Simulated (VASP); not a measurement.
# KAlO3 (Pm-3m) in VASP: a series of runs

The runs below take KAlO3 through single point, with PBEsol.

Everything below comes from runs of VASP 6.6.1. Logs are shortened: lines on timing, memory, paths and dates and some standing lists are left out, and cuts for length are marked.

## Step 1: The crystal as given

It takes space group Pm-3m (No. 221, cubic). The conventional cell has a = 3.867 Å, b = 3.867 Å, c = 3.867 Å, α = 90.00°, β = 90.00°, γ = 90.00°. Around K (site symmetry m-3m) lie 12 O at 2.73 Å. Al (site symmetry m-3m) is surrounded by 6 O at 1.93 Å. Around O (site symmetry 4/mmm) lie 2 Al at 1.93 Å.

The cell comes from a database or a generator and needn't be the stable form of this composition.

## Step 2: Single point, PBEsol (volume scaled by 0.94)

Contents of INCAR:

```
SYSTEM = KAlO3
PREC     = Accurate       ! precision mode
ENCUT    = 520            ! plane-wave cutoff, eV
EDIFF    = 1E-7           ! SCF threshold, eV
ISMEAR   = -1             ! smearing method
SIGMA    = 0.05           ! smearing width, eV
LREAL    = .False.        ! projectors in reciprocal space
LASPH    = .True.         ! aspherical terms in the spheres
NELM     = 100            ! most SCF steps
ALGO     = Normal         ! electronic algorithm
ISIF     = 2              ! what is computed and relaxed
LWAVE    = .False.        ! write WAVECAR
LCHARG   = .True.         ! write CHGCAR
GGA      = PS             ! functional
LELF     = .True.         ! ELF
LVHAR    = .True.       
NBANDS   = 23             ! bands
```

Contents of KPOINTS:

```
regular mesh
0
Gamma
  7 7 7
  0 0 0
```

Contents of POSCAR:

```
KAlO3
1.0
    3.7880731966      0.0000000000      0.0000000000
    0.0000000000      3.7880731966      0.0000000000
    0.0000000000      0.0000000000      3.7880731966
K Al O
1 1 3
Direct
    0.0000000000      0.0000000000      0.0000000000
    0.5000000000      0.5000000000      0.5000000000
    0.0000000000      0.5000000000      0.5000000000
    0.5000000000      0.0000000000      0.5000000000
    0.5000000000      0.5000000000      0.0000000000
```

Potentials or basis: VASP PAW PBE potentials, release 64 (K_sv, Al, O).

Launch:

```bash
> cat potpaw_PBE.64/K_sv/POTCAR potpaw_PBE.64/Al/POTCAR potpaw_PBE.64/O/POTCAR > POTCAR
> mpirun -np 1 vasp_std > vasp.out
```

OUTCAR:

```text
SYSTEM = KAlO3
   PREC = Accurate
   ENCUT = 520
   EDIFF = 1E-7
   ISMEAR = -1
   LREAL = .False.
   LASPH = .True.
   NELM = 100
   ISIF = 2
   GGA = PS

 ion  position               nearest neighbor table
   1  0.000  0.000  0.000-   3 2.68   4 2.68   5 2.68   3 2.68   4 2.68   3 2.68   5 2.68   3 2.68
                             4 2.68   5 2.68   4 2.68   5 2.68   2 3.28   2 3.28   2 3.28   2 3.28
   2  0.500  0.500  0.500-   3 1.89   4 1.89   5 1.89   5 1.89   4 1.89   3 1.89   1 3.28   1 3.28
                             1 3.28   1 3.28   1 3.28   1 3.28   1 3.28   1 3.28
   3  0.000  0.500  0.500-   2 1.89   2 1.89   1 2.68   1 2.68   1 2.68   1 2.68
   4  0.500  0.000  0.500-   2 1.89   2 1.89   1 2.68   1 2.68   1 2.68   1 2.68
   5  0.500  0.500  0.000-   2 1.89   2 1.89   1 2.68   1 2.68   1 2.68   1 2.68

  LATTYP: Found a simple cubic cell.
 ALAT       =     3.7880731966

  Lattice vectors:

 A1 = (   3.7880731966,   0.0000000000,   0.0000000000)
 A2 = (   0.0000000000,   3.7880731966,   0.0000000000)
 A3 = (   0.0000000000,   0.0000000000,   3.7880731966)

Analysis of symmetry for initial positions (statically):
=====================================================================
 Subroutine PRICEL returns:
 Original cell was already a primitive cell.

 Routine SETGRP: Setting up the symmetry group for a
 simple cubic supercell.

 Subroutine GETGRP returns: Found 48 space group operations
 (whereof 48 operations were pure point group operations)
 out of a pool of 48 trial point group operations.

The static configuration has the point symmetry O_h .

Analysis of symmetry for dynamics (positions and initial velocities):
=====================================================================
 Subroutine PRICEL returns:
 Original cell was already a primitive cell.

 Routine SETGRP: Setting up the symmetry group for a
 simple cubic supercell.

 Subroutine GETGRP returns: Found 48 space group operations
 (whereof 48 operations were pure point group operations)
 out of a pool of 48 trial point group operations.

The dynamic configuration has the point symmetry O_h .

 Subroutine INISYM returns: Found 48 space group operations
 (whereof 48 operations are pure point group operations),
 and found     1 'primitive' translations

----------------------------------------------------------------------------------------

                                     Primitive cell

  volume of cell :      54.3570
[... 90 lines left out ...]
   EDIFF  = 0.1E-06   stopping-criterion for ELM
   LREAL  =      F    real-space projection
   EDIFFG = 0.1E-05   stopping-criterion for IOM
   NSW    =      0    number of steps for IOM
   IBRION =     -1    ionic relax: 0-MD 1-quasi-New 2-CG
   NFREE  =      0    steps in history (QN), initial steepest desc. (CG)
   ISIF   =      2    stress and relaxation
   ISYM   =      2    0-nonsym 1-usesym 2-fastsym
   POTIM  = 0.5000    time-step for ionic-motion
   TEBEG  =    0.0;   TEEND  =   0.0 temperature during run
   PSTRESS=    0.0 pullay stress
   NELECT =      30.0000    total number of electrons
   NUPDOWN=      -1.0000    fix difference up-down
   EMIN   =  10.00;   EMAX   =-10.00  energy-range for DOS
   EFERMI =   0.00;   METHOD = LEGACY
   ISMEAR =    -1;   SIGMA  =   0.05  broadening in eV -4-tet -1-fermi 0-gaus
   EFERMI_NEDOS =   21; number of points for ismear=-14 and -15
   IALGO  =     38    algorithm
   IMIX   =      4    mixing-type and parameters
     AMIX     =   0.40;   BMIX     =  1.00
     AMIX_MAG =   1.60;   BMIX_MAG =  1.00
  volume/ion in A,a.u.               =      10.87        73.36
  Fermi-wavevector in a.u.,A,eV,Ry     =   1.342858  2.537634 24.534960  1.803269
  Thomas-Fermi vector in A             =   2.470979
   LORBIT       =      0    0 simple, 1 ext, 2 COOP (PROOUT), +10 PAW based schemes
   GGA     = PS    functional components
   LHFCALC =     F    Hartree Fock is set to
   AEXX    =    0.0000 exact exchange contribution
   IVDW    =     0    specifies the selected vdW correction
   LEPSILON=     F    determine dielectric tensor
   LRPA    =     F    only Hartree local field effects (RPA)
 non-spin polarized calculation
  energy-cutoff  :      520.00
  volume of cell :       54.36
 maximum number of plane-waves:      1474
   NGX = 15   NGY = 15   NGZ = 15

 number of electron      29.9999982 magnetization

 Free energy of the ion-electron system (eV)
  ---------------------------------------------------
  ext. energy  EPLUGINS =         0.00000000
  ---------------------------------------------------
  free energy    TOTEN  =       -29.19376083 eV

  energy without entropy =      -29.15367246  energy(sigma->0) =      -29.17371665

 E-fermi :   2.0012     XC(G=0): -11.1647

 val. band max:        1.9239863045   @ k =   0.2857   0.1429   0.0000
 cond. band min:       2.0012020201   @ k =   0.1429   0.0000   0.0000
 fundamental gap:      0.0772157156
 Fermi energy:         2.0011915112

 k-point     1 :       0.0000    0.0000    0.0000
  band No.  band energies     occupation
      1     -24.1101      2.00000
      2     -15.6930      2.00000
      3     -13.6274      2.00000
      4     -13.6274      2.00000
      5      -7.8119      2.00000
      6      -7.8119      2.00000
[... 509 lines left out ...]
     22      15.4226      0.00000
     23      16.3998      0.00000

------------------------ aborting loop because EDIFF is reached ----------------------------------------

  FORCE on cell =-STRESS in cart. coord.  units (eV):
  Direction    XX          YY          ZZ          XY          YZ          ZX
  --------------------------------------------------------------------------------------
  -------------------------------------------------------------------------------------
  Total        0.6949319      0.6949319      0.6949319     -0.0000000      0.0000000      0.0000000
  in kB       20.4831959     20.4831959     20.4831959     -0.0000000      0.0000000      0.0000000
  external PRESSURE =      20.4831959 kB  Pullay stress =       0.0000000 kB

 VOLUME and BASIS-vectors are now :
 -----------------------------------------------------------------------------
  energy-cutoff  :      520.00
  volume of cell :       54.36
      direct lattice vectors                 reciprocal lattice vectors
     3.788073197  0.000000000  0.000000000     0.263986451  0.000000000  0.000000000
     0.000000000  3.788073197  0.000000000     0.000000000  0.263986451  0.000000000
     0.000000000  0.000000000  3.788073197     0.000000000  0.000000000  0.263986451

 POSITION                                       TOTAL-FORCE (eV/Angst)
 -----------------------------------------------------------------------------------
      0.00000      0.00000      0.00000         0.000000      0.000000      0.000000
      1.89404      1.89404      1.89404         0.000000      0.000000      0.000000
      0.00000      1.89404      1.89404         0.000000      0.000000      0.000000
      1.89404      0.00000      1.89404         0.000000      0.000000      0.000000
      1.89404      1.89404      0.00000         0.000000      0.000000      0.000000
 -----------------------------------------------------------------------------------
    total drift:                                0.000000      0.000000      0.000000

  FREE ENERGIE OF THE ION-ELECTRON SYSTEM (eV)
  ---------------------------------------------------
  free  energy   TOTEN  =       -29.1937608310 eV

  energy  without entropy=      -29.1536724592  energy(sigma->0) =      -29.17371665
```

OSZICAR:

```text
N       E                     dE             d eps       ncg     rms          rms(c)
DAV:   1     0.175320893803E+03    0.17532E+03   -0.16089E+04   920   0.129E+03
DAV:   2    -0.224954384679E+02   -0.19782E+03   -0.19182E+03  1239   0.313E+02
DAV:   3    -0.305541087536E+02   -0.80587E+01   -0.79588E+01  1202   0.575E+01
DAV:   4    -0.307878138986E+02   -0.23371E+00   -0.23346E+00  1393   0.883E+00
DAV:   5    -0.307900038694E+02   -0.21900E-02   -0.21899E-02  1146   0.842E-01    0.891E+00
DAV:   6    -0.292412533113E+02    0.15488E+01   -0.43215E+00  1081   0.141E+01    0.580E+00
DAV:   7    -0.292073625958E+02    0.33891E-01   -0.32273E-01  1197   0.328E+00    0.359E+00
DAV:   8    -0.291963380553E+02    0.11025E-01   -0.76884E-02  1167   0.204E+00    0.394E-01
DAV:   9    -0.291938345863E+02    0.25035E-02   -0.21945E-02  1144   0.946E-01    0.178E-01
DAV:  10    -0.291937577934E+02    0.76793E-04   -0.17440E-03  1149   0.284E-01    0.498E-02
DAV:  11    -0.291937614432E+02   -0.36498E-05   -0.85621E-05  1185   0.668E-02    0.611E-03
DAV:  12    -0.291937608034E+02    0.63981E-06   -0.31380E-06  1162   0.135E-02    0.280E-03
DAV:  13    -0.291937608310E+02   -0.27543E-07   -0.33814E-07  1074   0.422E-03
   1 F= -.29193761E+02 E0= -.29173717E+02  d E =-.400884E-01
```

It took 30 s on 1 thread of AMD EPYC 7R13, shared host; peak memory 0.14 GiB.

Results:

```
Free energy            : -29.1938 eV
Pressure               : 2.0 GPa
Band gap on the k mesh : none (metal or under the smearing width)
```

Levels at points of the mesh, in eV from the Fermi level:
```csv
k point,band 11,band 12,band 13,band 14,band 15,band 16,band 17,band 18,band 19,band 20
"(0.00, 0.00, 0.00)",-0.54,-0.54,-0.54,0.09,0.09,0.09,7.46,8.92,8.92,10.29
```

Caveat: the PAW data sets were made with another functional, which shifts forces and pressure a little.

## Step 3: Single point, PBEsol (volume scaled by 0.96)

Contents of INCAR:

```
SYSTEM = KAlO3
PREC = Accurate
ENCUT = 520
EDIFF = 1E-6
ISMEAR = -1
SIGMA = 0.05
LREAL = .FALSE.
LASPH = .TRUE.
NELM = 80
ALGO = Normal
ISIF = 2
LWAVE = .FALSE.
LCHARG = .FALSE.
GGA = PS
NBANDS = 23
```

Contents of KPOINTS:

```
regular mesh
0
G
  7 7 7
  0 0 0
```

Edit POSCAR of step 2 so:

```diff
@@ -2,5 +2,5 @@
 1.0
-    3.7880731966      0.0000000000      0.0000000000
-    0.0000000000      3.7880731966      0.0000000000
-    0.0000000000      0.0000000000      3.7880731966
+    3.8147506474      0.0000000000      0.0000000000
+    0.0000000000      3.8147506474      0.0000000000
+    0.0000000000      0.0000000000      3.8147506474
 K Al O
```

Potentials or basis: VASP PAW PBE potentials, release 64 (K_sv, Al, O).

Launch:

```bash
> cat potpaw_PBE.64/K_sv/POTCAR potpaw_PBE.64/Al/POTCAR potpaw_PBE.64/O/POTCAR > POTCAR
> mpirun -np 1 vasp_std > vasp.out
```

Wall time 29 s (1 thread of AMD EPYC 7R13, shared host); peak memory 0.14 GiB.

The run converged. Its results:

```
Free energy            : -29.1995 eV
Pressure               : -0.8 GPa
Band gap on the k mesh : none (metal or under the smearing width)
```

Levels at points of the mesh, in eV from the Fermi level:
| k point | band 11 | band 12 | band 13 | band 14 | band 15 | band 16 | band 17 | band 18 | band 19 | band 20 |
| --- | --- | --- | --- | --- | --- | --- | --- | --- | --- | --- |
| (0.00, 0.00, 0.00) | -0.52 | -0.52 | -0.52 | 0.08 | 0.08 | 0.08 | 7.16 | 8.91 | 8.91 | 10.12 |

Caveat: the PAW data sets were made with another functional, which shifts forces and pressure a little.

## Step 4: Single point, PBEsol (volume scaled by 0.98)

Contents of INCAR:

```
ALGO = Normal ; EDIFF = 1E-6
ENCUT = 520 ; GGA = PS
ISIF = 2 ; ISMEAR = -1
LASPH = T ; LCHARG = F
LREAL = F ; LWAVE = F
NBANDS = 23 ; NELM = 100
PREC = Accurate ; SIGMA = 0.05
```

Contents of KPOINTS:

```
k-points
0
Gamma
  7 7 7
```

Edit POSCAR of step 3 so:

```diff
@@ -2,5 +2,5 @@
 1.0
-    3.8147506474      0.0000000000      0.0000000000
-    0.0000000000      3.8147506474      0.0000000000
-    0.0000000000      0.0000000000      3.8147506474
+    3.8410601039      0.0000000000      0.0000000000
+    0.0000000000      3.8410601039      0.0000000000
+    0.0000000000      0.0000000000      3.8410601039
 K Al O
```

Launch:

```bash
> cat potpaw_PBE.64/K_sv/POTCAR potpaw_PBE.64/Al/POTCAR potpaw_PBE.64/O/POTCAR > POTCAR
> mpirun -np 1 vasp_std > vasp.out
```

Run time: 44 s. Hardware: 1 thread of AMD EPYC 7R13, shared host; peak memory 0.15 GiB.

Results (log left out):

```yaml
Free_energy: -29.1859 eV
Pressure: -3.4 GPa
Band_gap_on_the_k_mesh: none (metal or under the smearing width)
```

Levels at points of the mesh, in eV from the Fermi level:
| k point | band 11 | band 12 | band 13 | band 14 | band 15 | band 16 | band 17 | band 18 | band 19 | band 20 |
| --- | --- | --- | --- | --- | --- | --- | --- | --- | --- | --- |
| (0.00, 0.00, 0.00) | -0.49 | -0.49 | -0.49 | 0.07 | 0.07 | 0.07 | 6.88 | 8.90 | 8.90 | 9.95 |

Caveat: the PAW data sets were made with another functional, which shifts forces and pressure a little.

## Step 5: Single point, PBEsol

Contents of INCAR:

```
SYSTEM = KAlO3
PREC     = Accurate       ! precision mode
ENCUT    = 520            ! plane-wave cutoff, eV
EDIFF    = 1E-6           ! SCF threshold, eV
ISMEAR   = -1             ! smearing method
SIGMA    = 0.05           ! smearing width, eV
LREAL    = .FALSE.        ! projectors in reciprocal space
LASPH    = .TRUE.         ! aspherical terms in the spheres
NELM     = 80             ! most SCF steps
ALGO     = Normal         ! electronic algorithm
ISIF     = 2              ! what is computed and relaxed
LWAVE    = .FALSE.        ! write WAVECAR
LCHARG   = .TRUE.         ! write CHGCAR
GGA      = PS             ! functional
LELF     = .TRUE.         ! ELF
LVHAR    = .TRUE.       
NBANDS   = 23             ! bands
```

Contents of KPOINTS:

```
Automatic mesh
0
G
  7 7 7
  0 0 0
```

Edit POSCAR of step 4 so:

```diff
@@ -2,5 +2,5 @@
 1.0
-    3.8410601039      0.0000000000      0.0000000000
-    0.0000000000      3.8410601039      0.0000000000
-    0.0000000000      0.0000000000      3.8410601039
+    3.8670140000      0.0000000000      0.0000000000
+    0.0000000000      3.8670140000      0.0000000000
+    0.0000000000      0.0000000000      3.8670140000
 K Al O
```

Launch:

```bash
> cat potpaw_PBE.64/K_sv/POTCAR potpaw_PBE.64/Al/POTCAR potpaw_PBE.64/O/POTCAR > POTCAR
> mpirun -np 1 vasp_std > vasp.out
```

It took 46 s on 1 thread of AMD EPYC 7R13, shared host; peak memory 0.15 GiB.

Results (log left out):

```yaml
Free_energy: -29.1548 eV
Pressure: -5.6 GPa
Band_gap_on_the_k_mesh: none (metal or under the smearing width)
```

Levels at points of the mesh, in eV from the Fermi level:
| k point | band 11 | band 12 | band 13 | band 14 | band 15 | band 16 | band 17 | band 18 | band 19 | band 20 |
| --- | --- | --- | --- | --- | --- | --- | --- | --- | --- | --- |
| (0.00, 0.00, 0.00) | -0.47 | -0.47 | -0.47 | 0.06 | 0.06 | 0.06 | 6.60 | 8.89 | 8.89 | 9.80 |

Caveat: the PAW data sets were made with another functional, which shifts forces and pressure a little.

## Step 6: Overview

```csv
cell,gap on the mesh (eV),pressure (GPa)
volume scaled by 0.94,none,2.0
volume scaled by 0.96,none,-0.8
volume scaled by 0.98,none,-3.4
as given,none,-5.6
```

Alike in all rows: task single point; level PBEsol; potentials or basis VASP PAW PBE potentials, release 64 (K_sv, Al, O); no spin polarisation; k mesh 7 × 7 × 7; cutoff (eV) 520; smearing fermi-dirac 0.05 eV.

Caveats: the PAW data sets were made with another functional, which shifts forces and pressure a little.

Total energies depend on the potentials used, so only differences within one code and one set of settings carry meaning.
